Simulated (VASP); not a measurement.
# Si in VASP: further runs, part 2 of 2

VASP 6.6.1. The steps go on from the part before.

## 4. Single point, PBEsol

This run uses another cell than the first one, of 15.55 Å³/atom, 1.083 times its volume.

INCAR reads:

```
SYSTEM = Si
PREC = Accurate
ENCUT = 520
EDIFF = 1E-6
ISMEAR = -1
SIGMA = 0.05
LREAL = .False.
LASPH = .True.
NELM = 60
ALGO = Normal
ISIF = 2
LWAVE = .False.
LCHARG = .False.
GGA = PS
NBANDS = 11
```

KPOINTS reads:

```
Automatic mesh
0
Gamma
  11 11 11
  0 0 0
```

POSCAR reads:

```
Si
1.0
   -2.4025781503      2.4025781503      1.3467577299
    2.4025781503     -2.4025781503      1.3467577299
    2.4025781503      2.4025781503     -1.3467577299
Si
2
Direct
    0.5000000000      0.5000000000      0.0000000000
    0.2500000000      0.7500000000      0.5000000000
```

Potentials or basis: VASP PAW PBE potentials, release 64 (Si).

Run with:

```sh
cat potpaw_PBE.64/Si/POTCAR > POTCAR
mpirun -np 1 vasp_std > vasp.out
```

OUTCAR:

```text
SYSTEM = Si
   PREC = Accurate
   ENCUT = 520
   EDIFF = 1E-6
   ISMEAR = -1
   LREAL = .False.
   LASPH = .True.
   NELM = 60
   ISIF = 2
   GGA = PS

 ion  position               nearest neighbor table
   1  0.500  0.500  0.000-   2 2.50   2 2.50   2 2.50   2 2.50   2 3.14   2 3.14   2 3.14   2 3.14

   2  0.250  0.750  0.500-   1 2.50   1 2.50   1 2.50   1 2.50   1 3.14   1 3.14   1 3.14   1 3.14

  LATTYP: Found a body centered tetragonal cell.
 ALAT       =     4.8051563006
 C/A-ratio  =     0.5605468982

[... 516 lines left out ...]
      5      12.9285      0.00000
      6      13.7474      0.00000
      7      15.8670      0.00000
      8      17.2336      0.00000
      9      17.7834      0.00000
     10      18.7979      0.00000
     11      20.1440      0.00000

 [... further k-points ...]
[... 5 lines left out ...]
  --------------------------------------------------------------------------------------
  -------------------------------------------------------------------------------------
  Total       -0.6079333     -0.6079333     -0.7893709      0.0000000     -0.0000000      0.0000000
  in kB      -31.3229031    -31.3229031    -40.6712192      0.0000000     -0.0000000      0.0000000
  external PRESSURE =     -34.4390085 kB  Pullay stress =       0.0000000 kB

 VOLUME and BASIS-vectors are now :
 -----------------------------------------------------------------------------
  energy-cutoff  :      520.00
  volume of cell :       31.10
      direct lattice vectors                 reciprocal lattice vectors
    -2.402578150  2.402578150  1.346757730     0.000000000  0.208109776  0.371262024
     2.402578150 -2.402578150  1.346757730     0.208109776  0.000000000  0.371262024
     2.402578150  2.402578150 -1.346757730     0.208109776  0.208109776  0.000000000

 POSITION                                       TOTAL-FORCE (eV/Angst)
 -----------------------------------------------------------------------------------
      0.00000      0.00000      1.34676        -0.000000     -0.000000     -0.000000
      2.40258      0.00000      0.67338         0.000000      0.000000      0.000000
 -----------------------------------------------------------------------------------
    total drift:                                0.000000      0.000000      0.000000

  FREE ENERGIE OF THE ION-ELECTRON SYSTEM (eV)
  ---------------------------------------------------
  free  energy   TOTEN  =       -11.1007194471 eV

  energy  without entropy=      -11.0936986246  energy(sigma->0) =      -11.09720904
```

Wall time 55 s (1 thread of Intel Xeon 6975P-C, shared host); peak memory 0.17 GiB.

What came out:

| Quantity | Value |
| --- | --- |
| Free energy | -11.1007 eV |
| Pressure | -3.4 GPa |
| Band gap on the k mesh | zero (band 4 reaches 11.16 eV, above the bottom of band 5 at 5.33 eV) |

Caveat: the PAW data sets were made with another functional, which shifts forces and pressure a little.

## 5. Single point, PBEsol

This run uses another cell than the first one, of 15.85 Å³/atom, 1.104 times its volume.

INCAR reads:

```
  PREC = Accurate
  ENCUT = 520
  EDIFF = 1E-7
  ISMEAR = -1
  SIGMA = 0.05
  LREAL = F
  LASPH = T
  NELM = 60
  ALGO = Normal
  ISIF = 2
  LWAVE = F
  LCHARG = F
  GGA = PS
  NBANDS = 11
```

KPOINTS reads:

```
regular mesh
0
Gamma
  11 11 11
```

POSCAR reads:

```
Si
1.0
   -2.4178816084      2.4178816084      1.3553360359
    2.4178816084     -2.4178816084      1.3553360359
    2.4178816084      2.4178816084     -1.3553360359
Si
2
Direct
    0.5000000000      0.5000000000      0.0000000000
    0.2500000000      0.7500000000      0.5000000000
```

Run with:

```sh
cat potpaw_PBE.64/Si/POTCAR > POTCAR
mpirun -np 1 vasp_std > vasp.out
```

Wall time 56 s (1 thread of Intel Xeon 6975P-C, shared host); peak memory 0.17 GiB.

It converged, with:

| Property | Result |
| --- | --- |
| Free energy | -11.0845 eV |
| Pressure | -5.2 GPa |
| Band gap on the k mesh | zero (band 4 reaches 10.91 eV, above the bottom of band 5 at 5.16 eV) |

Stress tensor (GPa, compression positive):
```
-5.01  0.00  0.00
 0.00 -5.01  0.00
 0.00  0.00 -5.69
```

Levels at points of the mesh, in eV from the Fermi level:
```
           k point  band 2  band 3  band 4  band 5  band 6  band 7
(0.00, 0.00, 0.00)   -2.32   -2.32   -1.94    1.73    7.32    8.59
```

Caveat: the PAW data sets were made with another functional, which shifts forces and pressure a little.

## 6. Single point, PBEsol (atoms moved at random)

INCAR reads:

```
SYSTEM = Si
  ALGO = Normal
  EDIFF = 1E-6
  ENCUT = 520
  GGA = PS
  ISIF = 2
  ISMEAR = -1
  LASPH = .TRUE.
  LCHARG = .TRUE.
  LELF = .TRUE.
  LREAL = .FALSE.
  LVHAR = .TRUE.
  LWAVE = .FALSE.
  NBANDS = 11
  NELM = 80
  PREC = Accurate
  SIGMA = 0.05
```

KPOINTS reads:

```
k-points
0
G
  11 11 11
  0 0 0
```

POSCAR reads:

```
Si
1.0
   -2.3713723045      2.3713723045      1.3292653899
    2.3713723045     -2.3713723045      1.3292653899
    2.3713723045      2.3713723045     -1.3292653899
Si
2
Direct
    0.5006170000      0.5049930000     -0.0090590000
    0.2556600000      0.7590120000      0.4949370000
```

Potentials or basis: VASP PAW PBE potentials, release 64 (Si).

Run with:

```sh
cat potpaw_PBE.64/Si/POTCAR > POTCAR
mpirun -np 1 vasp_std > vasp.out
```

It took 4.9 min on 1 thread of Intel Xeon 6975P-C, shared host; peak memory 0.29 GiB.

It converged, with:

- Free energy: -11.1104 eV
- Pressure: 0.8 GPa
- Largest force: 0.081 eV/Å
- Band gap on the k mesh: zero (band 4 reaches 11.72 eV, above the bottom of band 5 at 5.68 eV)

Forces in eV/Å, atoms in the order of the input:
```
Si   0.042  0.069  0.005
Si  -0.042 -0.069 -0.005
```

Stress tensor (GPa, compression positive):
```
 1.59 -0.02  0.03
-0.02  1.37 -0.04
 0.03 -0.04 -0.42
```

Levels at points of the mesh, in eV from the Fermi level:
```
           k point  band 1  band 2  band 3  band 4  band 5  band 6  band 7  band 8
(0.00, 0.00, 0.00)  -13.91   -2.45   -2.44   -1.73    1.49    7.55    9.10    9.13
```

Caveat: the cell differs from its parent crystal (atoms moved at random); the PAW data sets were made with another functional, which shifts forces and pressure a little.

## 7. Summary

```csv
cell,gap on the mesh (eV),pressure (GPa)
"a = 3.559 Å, angles 97.8, 97.8, 136.8°, 2 atoms",none,6.2
"a = 3.607 Å, angles 97.8, 97.8, 136.8°, 2 atoms",none,0.8
"a = 3.655 Å, angles 97.8, 97.8, 136.8°, 2 atoms",none,-3.4
"a = 3.678 Å, angles 97.8, 97.8, 136.8°, 2 atoms",none,-5.2
```

Alike in all rows: task single point; level PBEsol; potentials or basis VASP PAW PBE potentials, release 64 (Si); no spin polarisation; k mesh 11 × 11 × 11; cutoff (eV) 520; smearing fermi-dirac 0.05 eV.

Caveats: the PAW data sets were made with another functional, which shifts forces and pressure a little.

Total energies depend on the potentials used, so only differences within one code and one set of settings carry meaning.
